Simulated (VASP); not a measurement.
# NaHg2 (P1) in VASP: single point with PBEsol

Aim: the single point of NaHg2 with PBEsol.

Everything below comes from runs of VASP 6.6.1. Logs are shortened: lines on timing, memory, paths and dates and some standing lists are left out, and cuts for length are marked.

## 1. The cell of the first run

The typed cell holds 6 atoms: a = 5.029 Å, b = 5.029 Å, c = 6.461 Å, α = 90.00°, β = 90.00°, γ = 120.00°.

## 2. Single point, PBEsol

Contents of INCAR:

```
  ALGO = Normal
  EDIFF = 1E-6
  ENCUT = 400
  GGA = PS
  GGA_COMPAT = False
  ISIF = 2
  ISMEAR = -1
  LASPH = True
  LCHARG = True
  LELF = True
  LREAL = False
  LVHAR = True
  LWAVE = False
  NBANDS = 40
  NELM = 120
  PREC = Accurate
  SIGMA = 0.1
```

Contents of KPOINTS:

```
k-points
0
Gamma
  2 2 2
```

Contents of POSCAR:

```
NaHg2
1.0
    5.0290000000      0.0000000000      0.0000000000
   -2.5145000000      4.3552417556      0.0000000000
    0.0000000000      0.0000000000      6.4608000000
Na Hg
2 4
Direct
    0.0222020025      0.0746406327     -0.0035286652
   -0.0149900868      0.0201180566      0.4727270617
    0.3380666930      0.6542892817      0.2353871038
    0.6635240445      0.3558737005      0.2311393326
    0.3344272810      0.6775525139      0.7466386516
    0.6666683977      0.3468762665      0.7218712853
```

Potentials or basis: VASP PAW PBE potentials, release 64 (Na_pv, Hg).

The run is started by

```console
> cat potpaw_PBE.64/Na_pv/POTCAR potpaw_PBE.64/Hg/POTCAR > POTCAR
> mpirun -np 1 vasp_std > vasp.out
```

OUTCAR:

```text
EDIFF = 1E-6
   ENCUT = 400
   GGA = PS
   ISIF = 2
   ISMEAR = -1
   LASPH = True
   LREAL = False
   NELM = 120
   PREC = Accurate

 ion  position               nearest neighbor table
   1  0.022  0.075  0.996-   3 2.96   5 3.08   4 3.18   4 3.18   6 3.27   6 3.33
   2  0.985  0.020  0.473-   3 3.16   3 3.21   6 3.24   4 3.26   4 3.29
   3  0.338  0.654  0.235-   4 2.72   4 2.94   1 2.96   4 3.06   5 3.16   2 3.16   2 3.21   5 3.31

   4  0.664  0.356  0.231-   3 2.72   3 2.94   3 3.06   6 3.17   1 3.18   1 3.18   2 3.26   2 3.29
                             6 3.29
   5  0.334  0.678  0.747-   6 2.89   6 2.91   6 2.92   1 3.08   3 3.16   3 3.31
   6  0.667  0.347  0.722-   5 2.89   5 2.91   5 2.92   4 3.17   2 3.24   1 3.27   4 3.29   1 3.33

  LATTYP: Found a hexagonal cell.
 ALAT       =     5.0290000000
 C/A-ratio  =     1.2847086896

  Lattice vectors:

 A1 = (   5.0290000000,   0.0000000000,   0.0000000000)
 A2 = (  -2.5145000000,   4.3552417556,   0.0000000000)
 A3 = (   0.0000000000,   0.0000000000,   6.4608000000)

Analysis of symmetry for initial positions (statically):
=====================================================================
 Subroutine PRICEL returns:
 Original cell was already a primitive cell.

 Routine SETGRP: Setting up the symmetry group for a
 hexagonal supercell.

 Subroutine GETGRP returns: Found  1 space group operations
 (whereof  1 operations were pure point group operations)
 out of a pool of 24 trial point group operations.

The static configuration has the point symmetry C_1 .

Analysis of symmetry for dynamics (positions and initial velocities):
=====================================================================
 Subroutine PRICEL returns:
 Original cell was already a primitive cell.

 Routine SETGRP: Setting up the symmetry group for a
 hexagonal supercell.

 Subroutine GETGRP returns: Found  1 space group operations
 (whereof  1 operations were pure point group operations)
 out of a pool of 24 trial point group operations.

The dynamic configuration has the point symmetry C_1 .

 Subroutine INISYM returns: Found  1 space group operations
 (whereof  1 operations are pure point group operations),
 and found     1 'primitive' translations

----------------------------------------------------------------------------------------

                                     Primitive cell

  volume of cell :     141.5077

  direct lattice vectors                    reciprocal lattice vectors
     5.029000000  0.000000000  0.000000000     0.198846689  0.114804190  0.000000000
    -2.514500000  4.355241756  0.000000000     0.000000000  0.229608379  0.000000000
     0.000000000  0.000000000  6.460800000     0.000000000  0.000000000  0.154779594

  length of vectors
     5.029000000  5.029000000  6.460800000     0.229608379  0.229608379  0.154779594

  position of ions in fractional coordinates (direct lattice)
     0.022202003  0.074640633  0.996471335
     0.985009913  0.020118057  0.472727062
     0.338066693  0.654289282  0.235387104
     0.663524045  0.355873700  0.231139333
     0.334427281  0.677552514  0.746638652
     0.666668398  0.346876266  0.721871285

  ion indices of the primitive-cell ions
   primitive index   ion index
                 1           1
                 2           2
                 3           3
                 4           4
                 5           5
                 6           6

----------------------------------------------------------------------------------------

 KPOINTS: k-points

Automatic generation of k-mesh.
 Grid dimensions read from file:
 generate k-points for:    2    2    2

 Generating k-lattice:

  Cartesian coordinates                     Fractional coordinates (reciprocal lattice)
     0.099423345  0.057402095  0.000000000     0.500000000  0.000000000  0.000000000
     0.000000000  0.114804190  0.000000000     0.000000000  0.500000000  0.000000000
     0.000000000  0.000000000  0.077389797     0.000000000  0.000000000  0.500000000

  Length of vectors
     0.114804190  0.114804190  0.077389797

  Shift w.r.t. Gamma in fractional coordinates (k-lattice)
     0.000000000  0.000000000  0.000000000

 Subroutine IBZKPT returns following result:
 ===========================================

 Found      8 irreducible k-points:

 Following reciprocal coordinates:
            Coordinates               Weight
  0.000000  0.000000  0.000000      1.000000
  0.500000 -0.000000  0.000000      1.000000
  0.000000  0.500000  0.000000      1.000000
  0.500000  0.500000  0.000000      1.000000
  0.000000  0.000000  0.500000      1.000000
  0.500000 -0.000000  0.500000      1.000000
  0.000000  0.500000  0.500000      1.000000
  0.500000  0.500000  0.500000      1.000000
   k-points           NKPTS =      8   k-points in BZ     NKDIM =      8   number of bands    NBANDS=     40
   number of dos      NEDOS =    301   number of ions     NIONS =      6
   total plane-waves  NPLWV =  54432
   dimension x,y,z NGX =    36 NGY =   36 NGZ =   42
   dimension x,y,z NGXF=    72 NGYF=   72 NGZF=   84
   ions per type =               2   4
   NGX,Y,Z   is equivalent  to a cutoff of  11.90, 11.90, 10.81 a.u.
   NGXF,Y,Z  is equivalent  to a cutoff of  23.80, 23.80, 21.61 a.u.
 SYSTEM =  unknown system
   PREC   = accura    normal or accurate (medium, high low for compatibility)
   ISTART =      0    job   : 0-new  1-cont  2-samecut
   ICHARG =      2    charge: 1-file 2-atom 10-const
   ISPIN  =      1    spin polarized calculation?
   LNONCOLLINEAR =      F non collinear calculations
   LSORBIT =      F    spin-orbit coupling
   LASPH  =      T    aspherical Exc in radial PAW
   ENCUT  =  400.0 eV  29.40 Ry    5.42 a.u.   8.20  8.20 10.54*2*pi/ulx,y,z
   NELM   =    120;   NELMIN=  2; NELMDL= -5     # of ELM steps
   EDIFF  = 0.1E-05   stopping-criterion for ELM
   LREAL  =      F    real-space projection
   EDIFFG = 0.1E-04   stopping-criterion for IOM
   NSW    =      0    number of steps for IOM
   IBRION =     -1    ionic relax: 0-MD 1-quasi-New 2-CG
   NFREE  =      0    steps in history (QN), initial steepest desc. (CG)
   ISIF   =      2    stress and relaxation
   ISYM   =      2    0-nonsym 1-usesym 2-fastsym
   POTIM  = 0.5000    time-step for ionic-motion
   TEBEG  =    0.0;   TEEND  =   0.0 temperature during run
   PSTRESS=    0.0 pullay stress
   NELECT =      62.0000    total number of electrons
   NUPDOWN=      -1.0000    fix difference up-down
   EMIN   =  10.00;   EMAX   =-10.00  energy-range for DOS
   EFERMI =   0.00;   METHOD = LEGACY
   ISMEAR =    -1;   SIGMA  =   0.10  broadening in eV -4-tet -1-fermi 0-gaus
   EFERMI_NEDOS =   21; number of points for ismear=-14 and -15
   IALGO  =     38    algorithm
   IMIX   =      4    mixing-type and parameters
     AMIX     =   0.40;   BMIX     =  1.00
     AMIX_MAG =   1.60;   BMIX_MAG =  1.00
  volume/ion in A,a.u.               =      23.58       159.16
  Fermi-wavevector in a.u.,A,eV,Ry     =   1.243403  2.349691 21.035309  1.546052
  Thomas-Fermi vector in A             =   2.377716
   LORBIT       =      0    0 simple, 1 ext, 2 COOP (PROOUT), +10 PAW based schemes
   GGA     = PS    functional components
   LHFCALC =     F    Hartree Fock is set to
   AEXX    =    0.0000 exact exchange contribution
   IVDW    =     0    specifies the selected vdW correction
   LEPSILON=     F    determine dielectric tensor
   LRPA    =     F    only Hartree local field effects (RPA)
 non-spin polarized calculation
  energy-cutoff  :      400.00
  volume of cell :      141.51
 maximum number of plane-waves:      2631
 NGX is ok and might be reduce to    36
   NGX = 17   NGY = 17   NGZ = 21

 number of electron      61.9999999 magnetization

 Free energy of the ion-electron system (eV)
  ---------------------------------------------------
  ext. energy  EPLUGINS =         0.00000000
  ---------------------------------------------------
  free energy    TOTEN  =        -5.64607409 eV

  energy without entropy =       -5.51238945  energy(sigma->0) =       -5.57923177

 E-fermi :   2.7916     XC(G=0):  -9.9347

 val. band max:        2.7595658924   @ k =   0.5000  -0.0000   0.5000
 cond. band min:       2.7916126047   @ k =   0.0000   0.5000   0.5000
 fundamental gap:      0.0320467123
 Fermi energy:         2.7916125224

 k-point     1 :       0.0000    0.0000    0.0000
  band No.  band energies     occupation
      1     -22.1582      2.00000
      2     -22.0703      2.00000
      3     -22.0554      2.00000
      4     -22.0477      2.00000
      5     -22.0425      2.00000
      6     -22.0292      2.00000
[... 32 lines left out ...]
     39       6.5722      0.00000
     40       8.4938      0.00000

 k-point     2 :       0.5000   -0.0000    0.0000
  band No.  band energies     occupation
      1     -22.1573      2.00000
      2     -22.0701      2.00000
      3     -22.0564      2.00000
      4     -22.0483      2.00000
      5     -22.0430      2.00000
      6     -22.0299      2.00000
[... 32 lines left out ...]
     39      10.1504      0.00000
     40      10.5674      0.00000

 k-point     3 :       0.0000    0.5000    0.0000
  band No.  band energies     occupation
      1     -22.1573      2.00000
      2     -22.0701      2.00000
      3     -22.0571      2.00000
      4     -22.0479      2.00000
      5     -22.0434      2.00000
      6     -22.0294      2.00000
[... 32 lines left out ...]
     39      10.3043      0.00000
     40      10.6056      0.00000

 k-point     4 :       0.5000    0.5000    0.0000
  band No.  band energies     occupation
      1     -22.1573      2.00000
      2     -22.0701      2.00000
      3     -22.0555      2.00000
      4     -22.0491      2.00000
      5     -22.0429      2.00000
      6     -22.0301      2.00000
[... 32 lines left out ...]
     39       9.9127      0.00000
     40      10.3798      0.00000

 k-point     5 :       0.0000    0.0000    0.5000
  band No.  band energies     occupation
      1     -22.1332      2.00000
      2     -22.0952      2.00000
      3     -22.0531      2.00000
      4     -22.0461      2.00000
      5     -22.0443      2.00000
      6     -22.0304      2.00000
[... 32 lines left out ...]
     39       6.9604      0.00000
     40       7.1171      0.00000

 k-point     6 :       0.5000   -0.0000    0.5000
  band No.  band energies     occupation
      1     -22.1328      2.00000
      2     -22.0950      2.00000
      3     -22.0540      2.00000
      4     -22.0468      2.00000
      5     -22.0449      2.00000
      6     -22.0313      2.00000
[... 32 lines left out ...]
     39      10.9936      0.00000
     40      11.1001      0.00000

 k-point     7 :       0.0000    0.5000    0.5000
  band No.  band energies     occupation
      1     -22.1328      2.00000
      2     -22.0950      2.00000
      3     -22.0544      2.00000
      4     -22.0465      2.00000
      5     -22.0455      2.00000
      6     -22.0307      2.00000
[... 32 lines left out ...]
     39      11.0477      0.00000
     40      11.0653      0.00000

 k-point     8 :       0.5000    0.5000    0.5000
  band No.  band energies     occupation
      1     -22.1329      2.00000
      2     -22.0949      2.00000
      3     -22.0534      2.00000
      4     -22.0473      2.00000
      5     -22.0447      2.00000
      6     -22.0315      2.00000
[... 32 lines left out ...]
     39      10.7656      0.00000
     40      10.9955      0.00000

------------------------ aborting loop because EDIFF is reached ----------------------------------------

  FORCE on cell =-STRESS in cart. coord.  units (eV):
  Direction    XX          YY          ZZ          XY          YZ          ZX
  --------------------------------------------------------------------------------------
  -------------------------------------------------------------------------------------
  Total       -0.7607542     -1.4167720      1.1533415     -0.4614542      0.1211680      0.0361339
  in kB       -8.6134025    -16.0409593     13.0583494     -5.2246712      1.3718873      0.4091144
  external PRESSURE =      -3.8653375 kB  Pullay stress =       0.0000000 kB

 VOLUME and BASIS-vectors are now :
 -----------------------------------------------------------------------------
  energy-cutoff  :      400.00
  volume of cell :      141.51
      direct lattice vectors                 reciprocal lattice vectors
     5.029000000  0.000000000  0.000000000     0.198846689  0.114804190  0.000000000
    -2.514500000  4.355241756  0.000000000     0.000000000  0.229608379  0.000000000
     0.000000000  0.000000000  6.460800000     0.000000000  0.000000000  0.154779594

 POSITION                                       TOTAL-FORCE (eV/Angst)
 -----------------------------------------------------------------------------------
     -0.07603      0.32508      6.43800         0.039326     -0.470683     -0.243888
      4.90303      0.08762      3.05420         0.124880     -0.090811      0.194674
      0.05493      2.84959      1.52079        -0.818922      0.913007      0.045910
      2.44202      1.54992      1.49335         0.722648     -0.534296      0.039351
     -0.02187      2.95091      4.82388        -0.078744      0.185551     -0.039969
      2.48045      1.51073      4.66387         0.010812     -0.002768      0.003923
 -----------------------------------------------------------------------------------
    total drift:                               -0.000468      0.000674     -0.000920

  FREE ENERGIE OF THE ION-ELECTRON SYSTEM (eV)
  ---------------------------------------------------
  free  energy   TOTEN  =        -5.6460740946 eV

  energy  without entropy=       -5.5123894532  energy(sigma->0) =       -5.57923177
```

Wall time 26 s (1 thread of Intel Xeon Platinum 8375C at 2.90GHz (Ice Lake), shared host); peak memory 0.22 GiB.

What came out:

| Item | Value |
| --- | --- |
| Free energy | -5.6461 eV |
| Pressure | -0.4 GPa |
| Largest force | 1.227 eV/Å |
| Band gap on the k mesh | zero (bands 31 and 32 overlap by 2.50 eV) |

Forces in eV/Å, atoms in the order of the input:
```
Na   0.039 -0.471 -0.244
Na   0.125 -0.091  0.195
Hg  -0.819  0.913  0.046
Hg   0.723 -0.534  0.039
Hg  -0.079  0.186 -0.040
Hg   0.011 -0.003  0.004
```

Caveat: the k points lie up to 0.72 Å⁻¹ apart, too coarse for converged energies and pressures of a metal; the PAW data sets were made with another functional, which shifts forces and pressure a little; spin-orbit coupling is left out, which moves the levels of the heavy elements.
